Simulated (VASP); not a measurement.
# LuSe (Fm-3m) in VASP: notebook

The runs below take LuSe through single point, with PBEsol.

Everything below comes from runs of VASP 6.6.1. Logs are shortened: lines on timing, memory, paths and dates and some standing lists are left out, and cuts for length are marked.

### 1 The cell of the first run

The structure is cubic, space group Fm-3m (No. 225). Conventional cell: a = 5.595 Å, b = 5.595 Å, c = 5.595 Å, α = 90.00°, β = 90.00°, γ = 90.00°. Lu (site symmetry m-3m) has 6 Se at 2.80 Å within 3.7 Å. Se (site symmetry m-3m) has 6 Lu at 2.80 Å within 3.7 Å.

### 2 Single point, PBEsol (21.89 Å³/atom)

INCAR reads:

```
SYSTEM = LuSe
PREC = Accurate
ENCUT = 520
EDIFF = 1E-6
ISMEAR = -1
SIGMA = 0.02
LREAL = .FALSE.
LASPH = .TRUE.
NELM = 100
ALGO = Normal
ISIF = 2
LWAVE = .FALSE.
LCHARG = .FALSE.
GGA = PS
NBANDS = 22
```

KPOINTS reads:

```
Automatic mesh
0
G
  9 9 9
  0 0 0
```

POSCAR reads:

```
LuSe
1.0
    0.0000000000      2.7972625265      2.7972625265
    2.7972625265      0.0000000000      2.7972625265
    2.7972625265      2.7972625265      0.0000000000
Lu Se
1 1
Direct
    0.0000000000      0.0000000000      0.0000000000
    0.5000000000      0.5000000000      0.5000000000
```

Potentials or basis: VASP PAW PBE potentials, release 64 (Lu, Se).

The run is started by

```sh
> cat potpaw_PBE.64/Lu/POTCAR potpaw_PBE.64/Se/POTCAR > POTCAR
> mpirun -np 1 vasp_std > vasp.out
```

OUTCAR:

```text
SYSTEM = LuSe
   PREC = Accurate
   ENCUT = 520
   EDIFF = 1E-6
   ISMEAR = -1
   LREAL = .FALSE.
   LASPH = .TRUE.
   NELM = 100
   ISIF = 2
   GGA = PS

 ion  position               nearest neighbor table
   1  0.000  0.000  0.000-   2 2.80   2 2.80   2 2.80   2 2.80   2 2.80   2 2.80
   2  0.500  0.500  0.500-   1 2.80   1 2.80   1 2.80   1 2.80   1 2.80   1 2.80

  LATTYP: Found a face centered cubic cell.
 ALAT       =     5.5945250530

  Lattice vectors:

 A1 = (   0.0000000000,   2.7972625265,   2.7972625265)
 A2 = (   2.7972625265,   0.0000000000,   2.7972625265)
 A3 = (   2.7972625265,   2.7972625265,   0.0000000000)

Analysis of symmetry for initial positions (statically):
=====================================================================
 Subroutine PRICEL returns:
 Original cell was already a primitive cell.

 Routine SETGRP: Setting up the symmetry group for a
 face centered cubic supercell.

 Subroutine GETGRP returns: Found 48 space group operations
 (whereof 48 operations were pure point group operations)
 out of a pool of 48 trial point group operations.

The static configuration has the point symmetry O_h .

Analysis of symmetry for dynamics (positions and initial velocities):
=====================================================================
 Subroutine PRICEL returns:
 Original cell was already a primitive cell.

 Routine SETGRP: Setting up the symmetry group for a
 face centered cubic supercell.

 Subroutine GETGRP returns: Found 48 space group operations
 (whereof 48 operations were pure point group operations)
 out of a pool of 48 trial point group operations.

The dynamic configuration has the point symmetry O_h .

 Subroutine INISYM returns: Found 48 space group operations
 (whereof 48 operations are pure point group operations),
 and found     1 'primitive' translations

----------------------------------------------------------------------------------------

                                     Primitive cell

  volume of cell :      43.7754

  direct lattice vectors                    reciprocal lattice vectors
     0.000000000  2.797262526  2.797262526    -0.178746183  0.178746183  0.178746183
     2.797262526  0.000000000  2.797262526     0.178746183 -0.178746183  0.178746183
     2.797262526  2.797262526  0.000000000     0.178746183  0.178746183 -0.178746183

  length of vectors
     3.955926602  3.955926602  3.955926602     0.309597471  0.309597471  0.309597471

  position of ions in fractional coordinates (direct lattice)
     0.000000000  0.000000000  0.000000000
     0.500000000  0.500000000  0.500000000

  ion indices of the primitive-cell ions
   primitive index   ion index
                 1           1
                 2           2

----------------------------------------------------------------------------------------

 KPOINTS: Automatic mesh

Automatic generation of k-mesh.
 Grid dimensions read from file:
 generate k-points for:    9    9    9

 Generating k-lattice:

  Cartesian coordinates                     Fractional coordinates (reciprocal lattice)
    -0.019860687  0.019860687  0.019860687     0.111111111  0.000000000  0.000000000
     0.019860687 -0.019860687  0.019860687     0.000000000  0.111111111  0.000000000
     0.019860687  0.019860687 -0.019860687     0.000000000  0.000000000  0.111111111

  Length of vectors
     0.034399719  0.034399719  0.034399719

  Shift w.r.t. Gamma in fractional coordinates (k-lattice)
     0.000000000  0.000000000  0.000000000

 Subroutine IBZKPT returns following result:
 ===========================================

 Found     35 irreducible k-points:

 Following reciprocal coordinates:
            Coordinates               Weight
  0.000000  0.000000  0.000000      1.000000
  0.111111  0.000000  0.000000      8.000000
  0.222222  0.000000  0.000000      8.000000
  0.333333  0.000000  0.000000      8.000000
  0.444444  0.000000  0.000000      8.000000
  0.111111  0.111111  0.000000      6.000000
[... 16 lines left out ...]
 -0.333333  0.333333  0.000000     12.000000
  0.444444  0.444444  0.000000      6.000000
 [... further k-points ...]
   k-points           NKPTS =     35   k-points in BZ     NKDIM =     35   number of bands    NBANDS=     22
   number of dos      NEDOS =    301   number of ions     NIONS =      2
   total plane-waves  NPLWV =  27000
   dimension x,y,z NGX =    30 NGY =   30 NGZ =   30
   dimension x,y,z NGXF=    60 NGYF=   60 NGZF=   60
   ions per type =               1   1
   NGX,Y,Z   is equivalent  to a cutoff of  12.61, 12.61, 12.61 a.u.
   NGXF,Y,Z  is equivalent  to a cutoff of  25.21, 25.21, 25.21 a.u.
 SYSTEM =  LuSe
   PREC   = accura    normal or accurate (medium, high low for compatibility)
   ISTART =      0    job   : 0-new  1-cont  2-samecut
   ICHARG =      2    charge: 1-file 2-atom 10-const
   ISPIN  =      1    spin polarized calculation?
   LNONCOLLINEAR =      F non collinear calculations
   LSORBIT =      F    spin-orbit coupling
   LASPH  =      T    aspherical Exc in radial PAW
   ENCUT  =  520.0 eV  38.22 Ry    6.18 a.u.   7.36  7.36  7.36*2*pi/ulx,y,z
   NELM   =    100;   NELMIN=  2; NELMDL= -5     # of ELM steps
   EDIFF  = 0.1E-05   stopping-criterion for ELM
   LREAL  =      F    real-space projection
   EDIFFG = 0.1E-04   stopping-criterion for IOM
   NSW    =      0    number of steps for IOM
   IBRION =     -1    ionic relax: 0-MD 1-quasi-New 2-CG
   NFREE  =      0    steps in history (QN), initial steepest desc. (CG)
   ISIF   =      2    stress and relaxation
   ISYM   =      2    0-nonsym 1-usesym 2-fastsym
   POTIM  = 0.5000    time-step for ionic-motion
   TEBEG  =    0.0;   TEEND  =   0.0 temperature during run
   PSTRESS=    0.0 pullay stress
   NELECT =      31.0000    total number of electrons
   NUPDOWN=      -1.0000    fix difference up-down
   EMIN   =  10.00;   EMAX   =-10.00  energy-range for DOS
   EFERMI =   0.00;   METHOD = LEGACY
   ISMEAR =    -1;   SIGMA  =   0.02  broadening in eV -4-tet -1-fermi 0-gaus
   EFERMI_NEDOS =   21; number of points for ismear=-14 and -15
   IALGO  =     38    algorithm
   IMIX   =      4    mixing-type and parameters
     AMIX     =   0.40;   BMIX     =  1.00
     AMIX_MAG =   1.60;   BMIX_MAG =  1.00
  volume/ion in A,a.u.               =      21.89       147.71
  Fermi-wavevector in a.u.,A,eV,Ry     =   1.459213  2.757514 28.970940  2.129304
  Thomas-Fermi vector in A             =   2.575807
   LORBIT       =      0    0 simple, 1 ext, 2 COOP (PROOUT), +10 PAW based schemes
   GGA     = PS    functional components
   LHFCALC =     F    Hartree Fock is set to
   AEXX    =    0.0000 exact exchange contribution
   IVDW    =     0    specifies the selected vdW correction
   LEPSILON=     F    determine dielectric tensor
   LRPA    =     F    only Hartree local field effects (RPA)
 non-spin polarized calculation
  energy-cutoff  :      520.00
  volume of cell :       43.78
 maximum number of plane-waves:      1243
 NGX is ok and might be reduce to    30
   NGX = 15   NGY = 15   NGZ = 15

 number of electron      30.9999994 magnetization

 Free energy of the ion-electron system (eV)
  ---------------------------------------------------
  ext. energy  EPLUGINS =         0.00000000
  ---------------------------------------------------
  free energy    TOTEN  =       -12.03413738 eV

  energy without entropy =      -12.03146826  energy(sigma->0) =      -12.03280282

 E-fermi :   5.6970     XC(G=0): -11.1981

 val. band max:        5.6934604133   @ k =   0.2222   0.0000   0.0000
 cond. band min:       5.7036236647   @ k =   0.1111   0.0000   0.0000
 fundamental gap:      0.0101632514
 Fermi energy:         5.6969572307

 k-point     1 :       0.0000    0.0000    0.0000
  band No.  band energies     occupation
      1     -51.6849      2.00000
      2     -22.3492      2.00000
      3     -22.3492      2.00000
      4     -22.3492      2.00000
      5     -10.1455      2.00000
      6      -0.5621      2.00000
[... 14 lines left out ...]
     21       6.3467      0.00000
     22      12.1614      0.00000

 k-point     2 :       0.1111    0.0000    0.0000
  band No.  band energies     occupation
      1     -51.6843      2.00000
      2     -22.3716      2.00000
      3     -22.3509      2.00000
      4     -22.3509      2.00000
      5     -10.0185      2.00000
      6      -0.5869      2.00000
[... 14 lines left out ...]
     21       6.9642      0.00000
     22      12.7181      0.00000

 k-point     3 :       0.2222    0.0000    0.0000
  band No.  band energies     occupation
      1     -51.6829      2.00000
      2     -22.4276      2.00000
      3     -22.3551      2.00000
      4     -22.3550      2.00000
      5      -9.6771      2.00000
      6      -0.7203      2.00000
[... 14 lines left out ...]
     21       8.6345      0.00000
     22      13.4194      0.00000

 k-point     4 :       0.3333    0.0000    0.0000
  band No.  band energies     occupation
      1     -51.6813      2.00000
      2     -22.4900      2.00000
      3     -22.3598      2.00000
      4     -22.3598      2.00000
      5      -9.2432      2.00000
      6      -1.3261      2.00000
[... 14 lines left out ...]
     21      10.0450      0.00000
     22      12.8203      0.00000

 k-point     5 :       0.4444    0.0000    0.0000
  band No.  band energies     occupation
      1     -51.6802      2.00000
      2     -22.5299      2.00000
      3     -22.3630      2.00000
      4     -22.3630      2.00000
      5      -8.9223      2.00000
      6      -1.9658      2.00000
[... 417 lines left out ...]
 k-point    22 :      -0.4444    0.3333    0.0000
  band No.  band energies     occupation
      1     -51.6787      2.00000
      2     -22.4796      2.00000
      3     -22.4328      2.00000
      4     -22.3933      2.00000
      5      -9.0999      2.00000
      6      -0.7080      2.00000
[... 14 lines left out ...]
     21       9.8141      0.00000
     22      12.9570      0.00000

 k-point    23 :      -0.3333    0.3333    0.0000
  band No.  band energies     occupation
      1     -51.6789      2.00000
      2     -22.4685      2.00000
      3     -22.4523      2.00000
      4     -22.3820      2.00000
      5      -9.0070      2.00000
      6      -0.9758      2.00000
[... 14 lines left out ...]
     21      10.6100      0.00000
     22      13.0076      0.00000

 k-point    24 :       0.4444    0.4444    0.0000
  band No.  band energies     occupation
      1     -51.6786      2.00000
      2     -22.4903      2.00000
      3     -22.4058      2.00000
      4     -22.4058      2.00000
      5      -9.2596      2.00000
      6      -0.5375      2.00000
[... 14 lines left out ...]
     21       9.7583      0.00000
     22      13.8331      0.00000

 [... further k-points ...]

------------------------ aborting loop because EDIFF is reached ----------------------------------------

  FORCE on cell =-STRESS in cart. coord.  units (eV):
  Direction    XX          YY          ZZ          XY          YZ          ZX
  --------------------------------------------------------------------------------------
  -------------------------------------------------------------------------------------
  Total       -0.4520582     -0.4520582     -0.4520582      0.0000000      0.0000000      0.0000000
  in kB      -16.5453248    -16.5453248    -16.5453248      0.0000000      0.0000000      0.0000000
  external PRESSURE =     -16.5453248 kB  Pullay stress =       0.0000000 kB

 VOLUME and BASIS-vectors are now :
 -----------------------------------------------------------------------------
  energy-cutoff  :      520.00
  volume of cell :       43.78
      direct lattice vectors                 reciprocal lattice vectors
     0.000000000  2.797262526  2.797262526    -0.178746183  0.178746183  0.178746183
     2.797262526  0.000000000  2.797262526     0.178746183 -0.178746183  0.178746183
     2.797262526  2.797262526  0.000000000     0.178746183  0.178746183 -0.178746183

 POSITION                                       TOTAL-FORCE (eV/Angst)
 -----------------------------------------------------------------------------------
      0.00000      0.00000      0.00000         0.000000     -0.000000     -0.000000
      2.79726      2.79726      2.79726        -0.000000      0.000000      0.000000
 -----------------------------------------------------------------------------------
    total drift:                               -0.000000      0.000000      0.000000

  FREE ENERGIE OF THE ION-ELECTRON SYSTEM (eV)
  ---------------------------------------------------
  free  energy   TOTEN  =       -12.0341373813 eV

  energy  without entropy=      -12.0314682615  energy(sigma->0) =      -12.03280282
```

Run time: 50 s. Hardware: 1 thread of Intel Xeon Platinum 8259CL at 2.50GHz (Skylake/Cascade Lake), shared host; peak memory 0.2 GiB.

What came out:

* Free energy: -12.0341 eV
* Pressure: -1.7 GPa
* Band gap on the k mesh: zero (an odd number of electrons rules out a gap without spin polarisation)

Caveat: the PAW data sets were made with another functional, which shifts forces and pressure a little; spin-orbit coupling is left out, which moves the levels of the heavy elements; an odd number of electrons without spin polarisation forces a metal; a magnetic or distorted state may lie lower.

### 3 Single point, PBEsol (22.10 Å³/atom)

This run uses another cell than the first one, of 22.10 Å³/atom.

INCAR reads:

```
SYSTEM = LuSe
PREC     = Accurate       ! precision mode
ENCUT    = 520            ! plane-wave cutoff, eV
EDIFF    = 1E-7           ! SCF threshold, eV
ISMEAR   = -1             ! smearing method
SIGMA    = 0.02           ! smearing width, eV
LREAL    = .False.        ! projectors in reciprocal space
LASPH    = .True.         ! aspherical terms in the spheres
NELM     = 80             ! most SCF steps
ALGO     = Normal         ! electronic algorithm
ISIF     = 2              ! what is computed and relaxed
LWAVE    = .False.        ! write WAVECAR
LCHARG   = .True.         ! write CHGCAR
GGA      = PS             ! functional
LELF     = .True.         ! ELF
LVHAR    = .True.       
NBANDS   = 22             ! bands
```

KPOINTS reads:

```
regular mesh
0
Gamma
  9 9 9
  0 0 0
```

POSCAR reads:

```
LuSe
1.0
    0.0000000000      2.8064641143      2.8064641143
    2.8064641143      0.0000000000      2.8064641143
    2.8064641143      2.8064641143      0.0000000000
Lu Se
1 1
Direct
    0.0000000000      0.0000000000      0.0000000000
    0.5000000000      0.5000000000      0.5000000000
```

Potentials or basis: VASP PAW PBE potentials, release 64 (Lu, Se).

The run is started by

```sh
> cat potpaw_PBE.64/Lu/POTCAR potpaw_PBE.64/Se/POTCAR > POTCAR
> mpirun -np 1 vasp_std > vasp.out
```

OUTCAR:

```text
SYSTEM = LuSe
   PREC = Accurate
   ENCUT = 520
   EDIFF = 1E-7
   ISMEAR = -1
   LREAL = .False.
   LASPH = .True.
   NELM = 80
   ISIF = 2
   GGA = PS

 ion  position               nearest neighbor table
   1  0.000  0.000  0.000-   2 2.81   2 2.81   2 2.81   2 2.81   2 2.81   2 2.81
   2  0.500  0.500  0.500-   1 2.81   1 2.81   1 2.81   1 2.81   1 2.81   1 2.81

  LATTYP: Found a face centered cubic cell.
 ALAT       =     5.6129282286

  Lattice vectors:

[... 785 lines left out ...]
 [... further k-points ...]

------------------------ aborting loop because EDIFF is reached ----------------------------------------

  FORCE on cell =-STRESS in cart. coord.  units (eV):
  Direction    XX          YY          ZZ          XY          YZ          ZX
  --------------------------------------------------------------------------------------
  -------------------------------------------------------------------------------------
  Total       -0.6738994     -0.6738994     -0.6738994      0.0000000     -0.0000000     -0.0000000
  in kB      -24.4228983    -24.4228983    -24.4228983      0.0000000     -0.0000000     -0.0000000
  external PRESSURE =     -24.4228983 kB  Pullay stress =       0.0000000 kB

 VOLUME and BASIS-vectors are now :
 -----------------------------------------------------------------------------
  energy-cutoff  :      520.00
  volume of cell :       44.21
      direct lattice vectors                 reciprocal lattice vectors
     0.000000000  2.806464114  2.806464114    -0.178160126  0.178160126  0.178160126
     2.806464114  0.000000000  2.806464114     0.178160126 -0.178160126  0.178160126
     2.806464114  2.806464114  0.000000000     0.178160126  0.178160126 -0.178160126

 POSITION                                       TOTAL-FORCE (eV/Angst)
 -----------------------------------------------------------------------------------
      0.00000      0.00000      0.00000         0.000000      0.000000     -0.000000
      2.80646      2.80646      2.80646        -0.000000      0.000000      0.000000
 -----------------------------------------------------------------------------------
    total drift:                               -0.000000      0.000000      0.000000

  FREE ENERGIE OF THE ION-ELECTRON SYSTEM (eV)
  ---------------------------------------------------
  free  energy   TOTEN  =       -12.0287655667 eV

  energy  without entropy=      -12.0261330340  energy(sigma->0) =      -12.02744930
```

Run time: 61 s. Hardware: 1 thread of Intel Xeon Platinum 8259CL at 2.50GHz (Skylake/Cascade Lake), shared host; peak memory 0.2 GiB.

Results:

| Property | Result |
| --- | --- |
| Free energy | -12.0288 eV |
| Pressure | -2.4 GPa |
| Band gap on the k mesh | zero (an odd number of electrons rules out a gap without spin polarisation) |

Caveat: the PAW data sets were made with another functional, which shifts forces and pressure a little; spin-orbit coupling is left out, which moves the levels of the heavy elements; an odd number of electrons without spin polarisation forces a metal; a magnetic or distorted state may lie lower.

### 4 Single point, PBEsol (22.54 Å³/atom)

This run uses another cell than the first one, of 22.54 Å³/atom.

INCAR reads:

```
SYSTEM = LuSe
PREC     = Accurate       ! precision mode
ENCUT    = 520            ! plane-wave cutoff, eV
EDIFF    = 1E-7           ! SCF threshold, eV
ISMEAR   = -1             ! smearing method
SIGMA    = 0.02           ! smearing width, eV
LREAL    = .FALSE.        ! projectors in reciprocal space
LASPH    = .TRUE.         ! aspherical terms in the spheres
NELM     = 60             ! most SCF steps
ALGO     = Normal         ! electronic algorithm
ISIF     = 2              ! what is computed and relaxed
LWAVE    = .FALSE.        ! write WAVECAR
LCHARG   = .FALSE.        ! write CHGCAR
GGA      = PS             ! functional
NBANDS   = 22             ! bands
```

KPOINTS reads:

```
regular mesh
0
G
  9 9 9
  0 0 0
```

POSCAR reads:

```
LuSe
1.0
    0.0000000000      2.8246884178      2.8246884178
    2.8246884178      0.0000000000      2.8246884178
    2.8246884178      2.8246884178      0.0000000000
Lu Se
1 1
Direct
    0.0000000000      0.0000000000      0.0000000000
    0.5000000000      0.5000000000      0.5000000000
```

The run is started by

```sh
> cat potpaw_PBE.64/Lu/POTCAR potpaw_PBE.64/Se/POTCAR > POTCAR
> mpirun -np 1 vasp_std > vasp.out
```

Run time: 51 s. Hardware: 1 thread of Intel Xeon Platinum 8259CL at 2.50GHz (Skylake/Cascade Lake), shared host; peak memory 0.2 GiB.

Results (log left out):

```
Free energy            : -12.0118 eV
Pressure               : -3.9 GPa
Band gap on the k mesh : zero (an odd number of electrons rules out a gap without spin polarisation)
```

Levels at points of the mesh, in eV from the Fermi level:
```tsv
k point	band 12	band 13	band 14	band 15	band 16	band 17	band 18	band 19	band 20	band 21
(0.00, 0.00, 0.00)	-6.16	-3.00	-3.00	-3.00	-0.23	-0.23	-0.23	-0.07	0.64	0.64
```

Caveat: the cell stands under tension; the PAW data sets were made with another functional, which shifts forces and pressure a little; spin-orbit coupling is left out, which moves the levels of the heavy elements; an odd number of electrons without spin polarisation forces a metal; a magnetic or distorted state may lie lower.

(Continued in part 2 of 2.)

The gap in the log of VASP goes by the Fermi energy; the results here count the filled bands.